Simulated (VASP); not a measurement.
# Cu3Pd (Pm-3m) in VASP: settings compared

The runs below take Cu3Pd through single point, relaxation of cell and atoms, with PBEsol+U, PBEsol.

Everything below comes from runs of VASP 6.6.1. Logs are shortened: lines on timing, memory, paths and dates and some standing lists are left out, and cuts for length are marked.

## (1) The cell of the first run

Symmetry: Pm-3m, No. 221, cubic system. Conventional cell: a = 3.656 Å, b = 3.656 Å, c = 3.656 Å, α = 90.00°, β = 90.00°, γ = 90.00°. Within 3.4 Å of Cu (site symmetry 4/mmm) lie 8 Cu at 2.59 Å and 4 Pd at 2.59 Å. Pd (site symmetry m-3m) has 12 Cu at 2.59 Å within 3.4 Å.

## (2) Single point, PBEsol+U

The input, INCAR:

```
PREC = Accurate
ENCUT = 520
EDIFF = 1E-6
ISMEAR = -1
SIGMA = 0.1
LREAL = False
LASPH = True
NELM = 150
ALGO = Normal
ISIF = 2
LWAVE = False
LCHARG = False
LMAXMIX = 4
LDAU = True
LDAUTYPE = 2
LDAUL = 2 -1
LDAUU = 1 0
LDAUJ = 0 0
LDAUPRINT = 1
GGA = PS
NBANDS = 30
```

The input, KPOINTS:

```
regular mesh
0
Gamma
  10 10 10
```

The input, POSCAR:

```
Cu3Pd
1.0
    3.6562233637      0.0000000000      0.0000000000
    0.0000000000      3.6562233637      0.0000000000
    0.0000000000      0.0000000000      3.6562233637
Cu Pd
3 1
Direct
    0.0000000000      0.5000000000      0.5000000000
    0.5000000000      0.0000000000      0.5000000000
    0.5000000000      0.5000000000      0.0000000000
    0.0000000000      0.0000000000      0.0000000000
```

Potentials or basis: VASP PAW PBE potentials, release 64 (Cu, Pd).

Run with:

```
$ cat potpaw_PBE.64/Cu/POTCAR potpaw_PBE.64/Pd/POTCAR > POTCAR
$ mpirun -np 1 vasp_std > vasp.out
```

OUTCAR:

```text
PREC = Accurate
   ENCUT = 520
   EDIFF = 1E-6
   ISMEAR = -1
   LREAL = False
   LASPH = True
   NELM = 150
   ISIF = 2
   GGA = PS

 ion  position               nearest neighbor table
   1  0.000  0.500  0.500-   2 2.59   3 2.59   4 2.59   3 2.59   4 2.59   2 2.59   4 2.59   4 2.59
                             2 2.59   3 2.59   3 2.59   2 2.59
   2  0.500  0.000  0.500-   1 2.59   3 2.59   4 2.59   3 2.59   4 2.59   1 2.59   3 2.59   3 2.59
                             1 2.59   4 2.59   4 2.59   1 2.59
   3  0.500  0.500  0.000-   1 2.59   2 2.59   4 2.59   1 2.59   2 2.59   2 2.59   4 2.59   2 2.59
                             1 2.59   4 2.59   1 2.59   4 2.59
   4  0.000  0.000  0.000-   1 2.59   2 2.59   3 2.59   1 2.59   2 2.59   1 2.59   3 2.59   1 2.59
                             2 2.59   3 2.59   2 2.59   3 2.59

  LATTYP: Found a simple cubic cell.
 ALAT       =     3.6562233637

  Lattice vectors:

 A1 = (   3.6562233637,   0.0000000000,   0.0000000000)
 A2 = (   0.0000000000,   3.6562233637,   0.0000000000)
 A3 = (   0.0000000000,   0.0000000000,   3.6562233637)

Analysis of symmetry for initial positions (statically):
=====================================================================
 Subroutine PRICEL returns:
 Original cell was already a primitive cell.

 Routine SETGRP: Setting up the symmetry group for a
 simple cubic supercell.

 Subroutine GETGRP returns: Found 48 space group operations
 (whereof 48 operations were pure point group operations)
 out of a pool of 48 trial point group operations.

The static configuration has the point symmetry O_h .

Analysis of symmetry for dynamics (positions and initial velocities):
=====================================================================
 Subroutine PRICEL returns:
 Original cell was already a primitive cell.

 Routine SETGRP: Setting up the symmetry group for a
 simple cubic supercell.

 Subroutine GETGRP returns: Found 48 space group operations
 (whereof 48 operations were pure point group operations)
 out of a pool of 48 trial point group operations.

The dynamic configuration has the point symmetry O_h .

 Subroutine INISYM returns: Found 48 space group operations
 (whereof 48 operations are pure point group operations),
 and found     1 'primitive' translations

----------------------------------------------------------------------------------------

                                     Primitive cell

  volume of cell :      48.8763

  direct lattice vectors                    reciprocal lattice vectors
     3.656223364  0.000000000  0.000000000     0.273506266  0.000000000  0.000000000
     0.000000000  3.656223364  0.000000000     0.000000000  0.273506266  0.000000000
     0.000000000  0.000000000  3.656223364     0.000000000  0.000000000  0.273506266

  length of vectors
     3.656223364  3.656223364  3.656223364     0.273506266  0.273506266  0.273506266

  position of ions in fractional coordinates (direct lattice)
     0.000000000  0.500000000  0.500000000
     0.500000000  0.000000000  0.500000000
     0.500000000  0.500000000  0.000000000
     0.000000000  0.000000000  0.000000000

  ion indices of the primitive-cell ions
   primitive index   ion index
                 1           1
                 2           2
                 3           3
                 4           4

----------------------------------------------------------------------------------------

 KPOINTS: regular mesh

Automatic generation of k-mesh.
 Grid dimensions read from file:
 generate k-points for:   10   10   10

 Generating k-lattice:

  Cartesian coordinates                     Fractional coordinates (reciprocal lattice)
     0.027350627  0.000000000  0.000000000     0.100000000  0.000000000  0.000000000
     0.000000000  0.027350627  0.000000000     0.000000000  0.100000000  0.000000000
     0.000000000  0.000000000  0.027350627     0.000000000  0.000000000  0.100000000

  Length of vectors
     0.027350627  0.027350627  0.027350627

  Shift w.r.t. Gamma in fractional coordinates (k-lattice)
     0.000000000  0.000000000  0.000000000

 Subroutine IBZKPT returns following result:
 ===========================================

 Found     56 irreducible k-points:

 Following reciprocal coordinates:
            Coordinates               Weight
  0.000000  0.000000  0.000000      1.000000
  0.100000  0.000000  0.000000      6.000000
  0.200000  0.000000  0.000000      6.000000
  0.300000  0.000000  0.000000      6.000000
  0.400000  0.000000  0.000000      6.000000
  0.500000  0.000000  0.000000      3.000000
[... 16 lines left out ...]
  0.200000  0.100000  0.100000     24.000000
  0.300000  0.100000  0.100000     24.000000
 [... further k-points ...]
   k-points           NKPTS =     56   k-points in BZ     NKDIM =     56   number of bands    NBANDS=     30
   number of dos      NEDOS =    301   number of ions     NIONS =      4
   total plane-waves  NPLWV =  21952
   dimension x,y,z NGX =    28 NGY =   28 NGZ =   28
   dimension x,y,z NGXF=    56 NGYF=   56 NGZF=   56
   ions per type =               3   1
   NGX,Y,Z   is equivalent  to a cutoff of  12.73, 12.73, 12.73 a.u.
   NGXF,Y,Z  is equivalent  to a cutoff of  25.46, 25.46, 25.46 a.u.
 SYSTEM =  unknown system
   PREC   = accura    normal or accurate (medium, high low for compatibility)
   ISTART =      0    job   : 0-new  1-cont  2-samecut
   ICHARG =      2    charge: 1-file 2-atom 10-const
   ISPIN  =      1    spin polarized calculation?
   LNONCOLLINEAR =      F non collinear calculations
   LSORBIT =      F    spin-orbit coupling
   LASPH  =      T    aspherical Exc in radial PAW
   ENCUT  =  520.0 eV  38.22 Ry    6.18 a.u.   6.80  6.80  6.80*2*pi/ulx,y,z
   NELM   =    150;   NELMIN=  2; NELMDL= -5     # of ELM steps
   EDIFF  = 0.1E-05   stopping-criterion for ELM
   LREAL  =      F    real-space projection
   EDIFFG = 0.1E-04   stopping-criterion for IOM
   NSW    =      0    number of steps for IOM
   IBRION =     -1    ionic relax: 0-MD 1-quasi-New 2-CG
   NFREE  =      0    steps in history (QN), initial steepest desc. (CG)
   ISIF   =      2    stress and relaxation
   ISYM   =      2    0-nonsym 1-usesym 2-fastsym
   POTIM  = 0.5000    time-step for ionic-motion
   TEBEG  =    0.0;   TEEND  =   0.0 temperature during run
   PSTRESS=    0.0 pullay stress
   NELECT =      43.0000    total number of electrons
   NUPDOWN=      -1.0000    fix difference up-down
   EMIN   =  10.00;   EMAX   =-10.00  energy-range for DOS
   EFERMI =   0.00;   METHOD = LEGACY
   ISMEAR =    -1;   SIGMA  =   0.10  broadening in eV -4-tet -1-fermi 0-gaus
   EFERMI_NEDOS =   21; number of points for ismear=-14 and -15
   IALGO  =     38    algorithm
   IMIX   =      4    mixing-type and parameters
     AMIX     =   0.40;   BMIX     =  1.00
     AMIX_MAG =   1.60;   BMIX_MAG =  1.00
  volume/ion in A,a.u.               =      12.22        82.46
  Fermi-wavevector in a.u.,A,eV,Ry     =   1.568670  2.964357 33.480205  2.460726
  Thomas-Fermi vector in A             =   2.670667
   LORBIT       =      0    0 simple, 1 ext, 2 COOP (PROOUT), +10 PAW based schemes
 LDA+U is selected, type is set to LDAUTYPE =  2
   angular momentum for each species LDAUL =     2   -1
   U (eV)           for each species LDAUU =   1.0  0.0
   J (eV)           for each species LDAUJ =   0.0  0.0
   GGA     = PS    functional components
   LHFCALC =     F    Hartree Fock is set to
   AEXX    =    0.0000 exact exchange contribution
   IVDW    =     0    specifies the selected vdW correction
   LEPSILON=     F    determine dielectric tensor
   LRPA    =     F    only Hartree local field effects (RPA)
 non-spin polarized calculation
  energy-cutoff  :      520.00
  volume of cell :       48.88
 maximum number of plane-waves:      1357
 NGX is ok and might be reduce to    28
   NGX = 13   NGY = 13   NGZ = 13

atom =   1  type =  1  l = 2

 onsite density matrix

spin component  1

  0.9209  0.0000  0.0000 -0.0000  0.0000
  0.0000  0.9113  0.0000  0.0000 -0.0000
  0.0000  0.0000  0.9367  0.0000  0.0063
 -0.0000  0.0000  0.0000  0.9209  0.0000
  0.0000 -0.0000  0.0063  0.0000  0.9295

spin component  2

  0.9209  0.0000  0.0000 -0.0000  0.0000
  0.0000  0.9113  0.0000  0.0000 -0.0000
  0.0000  0.0000  0.9367  0.0000  0.0063
 -0.0000  0.0000  0.0000  0.9209  0.0000
  0.0000 -0.0000  0.0063  0.0000  0.9295
[... 67 lines left out ...]
 occupancies and eigenvectors

  o =  0.9113  v =  1.0000  0.0000  0.0000  0.0000  0.0000  0.0000  0.0000  0.0000  0.0000  0.0000      0.0000  0.0000  0.0000  0.0000  0.0000  0.0000  0.0000  0.0000  0.0000  0.0000
  o =  0.9113  v =  0.0000  0.0000  0.0000  0.0000  0.0000  1.0000  0.0000  0.0000  0.0000  0.0000      0.0000  0.0000  0.0000  0.0000  0.0000  0.0000  0.0000  0.0000  0.0000  0.0000
  o =  0.9209  v =  0.0000 -0.9412 -0.0000 -0.3379  0.0000  0.0000  0.0000  0.0000  0.0000  0.0000      0.0000  0.0000  0.0000  0.0000  0.0000  0.0000  0.0000  0.0000  0.0000  0.0000
  o =  0.9209  v =  0.0000  0.0000  0.0000  0.0000  0.0000  0.0000 -0.9412 -0.0000 -0.3379  0.0000      0.0000  0.0000  0.0000  0.0000  0.0000  0.0000  0.0000  0.0000  0.0000  0.0000
  o =  0.9209  v =  0.0000 -0.3379 -0.0000  0.9412  0.0000  0.0000  0.0000  0.0000  0.0000  0.0000      0.0000  0.0000  0.0000  0.0000  0.0000  0.0000  0.0000  0.0000  0.0000  0.0000
  o =  0.9209  v =  0.0000  0.0000  0.0000  0.0000  0.0000  0.0000 -0.3379 -0.0000  0.9412  0.0000      0.0000  0.0000  0.0000  0.0000  0.0000  0.0000  0.0000  0.0000  0.0000  0.0000
  o =  0.9258  v =  0.0000  0.0000  0.0000  0.0000  0.0000  0.0000  0.0000 -1.0000 -0.0000  0.0000      0.0000  0.0000  0.0000  0.0000  0.0000  0.0000  0.0000  0.0000  0.0000  0.0000
  o =  0.9258  v =  0.0000  0.0000 -1.0000 -0.0000  0.0000  0.0000  0.0000  0.0000  0.0000  0.0000      0.0000  0.0000  0.0000  0.0000  0.0000  0.0000  0.0000  0.0000  0.0000  0.0000
  o =  0.9403  v =  0.0000  0.0000  0.0000  0.0000  0.0000  0.0000 -0.0000 -0.0000  0.0000 -1.0000      0.0000  0.0000  0.0000  0.0000  0.0000  0.0000  0.0000  0.0000  0.0000  0.0000
  o =  0.9403  v =  0.0000 -0.0000 -0.0000  0.0000 -1.0000  0.0000  0.0000  0.0000  0.0000  0.0000      0.0000  0.0000  0.0000  0.0000  0.0000  0.0000  0.0000  0.0000  0.0000  0.0000

 number of electron      43.0000057 magnetization

 Free energy of the ion-electron system (eV)
  ---------------------------------------------------
  ext. energy  EPLUGINS =         0.00000000
  ---------------------------------------------------
  free energy    TOTEN  =       -18.22959728 eV

  energy without entropy =      -18.18762307  energy(sigma->0) =      -18.20861017

 E-fermi :   8.1493     XC(G=0): -13.1763

 val. band max:        8.1446898554   @ k =   0.5000   0.5000   0.3000
 cond. band min:       8.1686115470   @ k =   0.5000   0.5000   0.2000
 fundamental gap:      0.0239216916
 Fermi energy:         8.1493310539

 k-point     1 :       0.0000    0.0000    0.0000
  band No.  band energies     occupation
      1      -0.5623      2.00000
      2       2.8147      2.00000
      3       2.8147      2.00000
      4       3.5480      2.00000
      5       3.5480      2.00000
      6       3.5480      2.00000
[... 781 lines left out ...]
     29      20.6844      0.00000
     30      21.1217      0.00000

 [... further k-points ...]

------------------------ aborting loop because EDIFF is reached ----------------------------------------

  FORCE on cell =-STRESS in cart. coord.  units (eV):
  Direction    XX          YY          ZZ          XY          YZ          ZX
  --------------------------------------------------------------------------------------
  -------------------------------------------------------------------------------------
  Total       -0.1100614     -0.1100614     -0.1100614      0.0000000      0.0000000     -0.0000000
  in kB       -3.6078428     -3.6078428     -3.6078428      0.0000000      0.0000000     -0.0000000
  external PRESSURE =      -3.6078428 kB  Pullay stress =       0.0000000 kB

 VOLUME and BASIS-vectors are now :
 -----------------------------------------------------------------------------
  energy-cutoff  :      520.00
  volume of cell :       48.88
      direct lattice vectors                 reciprocal lattice vectors
     3.656223364  0.000000000  0.000000000     0.273506266  0.000000000  0.000000000
     0.000000000  3.656223364  0.000000000     0.000000000  0.273506266  0.000000000
     0.000000000  0.000000000  3.656223364     0.000000000  0.000000000  0.273506266

 POSITION                                       TOTAL-FORCE (eV/Angst)
 -----------------------------------------------------------------------------------
      0.00000      1.82811      1.82811         0.000000      0.000000      0.000000
      1.82811      0.00000      1.82811         0.000000      0.000000      0.000000
      1.82811      1.82811      0.00000         0.000000      0.000000      0.000000
      0.00000      0.00000      0.00000         0.000000      0.000000      0.000000
 -----------------------------------------------------------------------------------
    total drift:                                0.000000      0.000000      0.000000

  FREE ENERGIE OF THE ION-ELECTRON SYSTEM (eV)
  ---------------------------------------------------
  free  energy   TOTEN  =       -18.2295972809 eV

  energy  without entropy=      -18.1876230666  energy(sigma->0) =      -18.20861017
```

Run time: 2.6 min. Hardware: 1 thread of AMD EPYC, shared host; peak memory 0.17 GiB.

What came out:

- Free energy: -18.2296 eV
- Pressure: -0.4 GPa
- Band gap on the k mesh: zero (an odd number of electrons rules out a gap without spin polarisation)

Eigenvalues of the final occupation matrices:
| site | spin | trace | eigenvalues |
| --- | --- | --- | --- |
| site 1 d | 1 | 4.62 | 0.91 0.92 0.92 0.93 0.94 |
| site 1 d | 2 | 4.62 | 0.91 0.92 0.92 0.93 0.94 |
| site 2 d | 1 | 4.62 | 0.91 0.92 0.92 0.93 0.94 |
| site 2 d | 2 | 4.62 | 0.91 0.92 0.92 0.93 0.94 |
| site 3 d | 1 | 4.62 | 0.91 0.92 0.92 0.93 0.94 |
| site 3 d | 2 | 4.62 | 0.91 0.92 0.92 0.93 0.94 |

Caveat: the PAW data sets were made with another functional, which shifts forces and pressure a little; U without spin polarisation on a metal has little footing; the U is typed as a test and isn't derived for this compound.

## (3) Relaxation of cell and atoms, PBEsol

This run uses another cell than the first one, of 12.56 Å³/atom.

The input, INCAR:

```
ALGO     = Normal         # electronic algorithm
EDIFF    = 1E-7           # SCF threshold, eV
EDIFFG   = -0.002         # ionic threshold
ENCUT    = 600            # plane-wave cutoff, eV
GGA      = PS             # functional
IBRION   = 2              # ionic algorithm
ISIF     = 3              # what is computed and relaxed
ISMEAR   = -1             # smearing method
LASPH    = True           # aspherical terms in the spheres
LCHARG   = False          # write CHGCAR
LREAL    = False          # projectors in reciprocal space
LWAVE    = False          # write WAVECAR
NELM     = 100            # most SCF steps
NSW      = 100            # ionic steps
PREC     = Accurate       # precision mode
SIGMA    = 0.1            # smearing width, eV
```

The input, KPOINTS:

```
k-points
0
Gamma
  10 10 10
```

The input, POSCAR:

```
Cu3Pd
1.0
    3.6900000000      0.0000000000      0.0000000000
    0.0000000000      3.6900000000      0.0000000000
    0.0000000000      0.0000000000      3.6900000000
Cu Pd
3 1
Direct
    0.0000000000      0.5000000000      0.5000000000
    0.5000000000      0.0000000000      0.5000000000
    0.5000000000      0.5000000000      0.0000000000
    0.0000000000      0.0000000000      0.0000000000
```

Potentials or basis: VASP PAW PBE potentials, release 64 (Cu, Pd).

Run with:

```
$ cat potpaw_PBE.64/Cu/POTCAR potpaw_PBE.64/Pd/POTCAR > POTCAR
$ mpirun -np 1 vasp_std > vasp.out
```

It took 6.7 min on 1 thread of AMD EPYC, shared host; peak memory 0.2 GiB.

It converged, with:

| Quantity | Value |
| --- | --- |
| Free energy | -19.3081 eV |
| Relaxed volume | 12.23 Å³/atom |
| Relaxed cell | a = 3.657 Å, b = 3.657 Å, c = 3.657 Å, α = 90.00°, β = 90.00°, γ = 90.00° |
| Space group after relaxing (to 0.1 Å) | Pm-3m (No. 221) |
| Energy gained by relaxing | 4.6 meV/atom |
| Ionic steps | 3 |
| Pressure after relaxing | 0.0 GPa |
| Band gap on the k mesh | zero (an odd number of electrons rules out a gap without spin polarisation) |

Step by step:
```csv
step,energy change (eV),largest force (eV/Å),pressure (GPa),volume (Å³)
1,0.0000,0.0000,-4.34,50.24
2,-0.0040,0.0000,4.30,47.81
3,-0.0185,0.0000,-0.01,48.92
```

Final structure:
```cif
data_structure
_symmetry_space_group_name_H-M 'P 1'
_symmetry_Int_Tables_number 1
_cell_length_a 3.6574
_cell_length_b 3.6574
_cell_length_c 3.6574
_cell_angle_alpha 90.000
_cell_angle_beta 90.000
_cell_angle_gamma 90.000
_cell_volume 48.92
loop_
_atom_site_label
_atom_site_type_symbol
_atom_site_fract_x
_atom_site_fract_y
_atom_site_fract_z
_atom_site_occupancy
Cu1 Cu 0.00000 0.50000 0.50000 1
Cu2 Cu 0.50000 0.00000 0.50000 1
Cu3 Cu 0.50000 0.50000 0.00000 1
Pd1 Pd 0.00000 0.00000 0.00000 1
```

Levels at points of the mesh, in eV from the Fermi level:
| k point | band 18 | band 19 | band 20 | band 21 | band 22 | band 23 | band 24 | band 25 |
| --- | --- | --- | --- | --- | --- | --- | --- | --- |
| (0.00, 0.00, 0.00) | -0.83 | -0.39 | -0.39 | -0.39 | 2.07 | 2.07 | 2.07 | 8.45 |
| (0.50, 0.00, 0.00) | -1.62 | -1.52 | -1.19 | -1.19 | -0.41 | 7.09 | 7.09 | 7.30 |
| (0.50, 0.50, 0.00) | -1.88 | -1.61 | -1.61 | 0.06 | 0.06 | 1.16 | 1.29 | 9.46 |
| (0.50, 0.50, 0.50) | -0.88 | -0.88 | -0.74 | -0.74 | -0.21 | -0.21 | -0.21 | 5.07 |

Caveat: the PAW data sets were made with another functional, which shifts forces and pressure a little.

[end of part 1 of 2]

The gap in the log of VASP goes by the Fermi energy; the results here count the filled bands.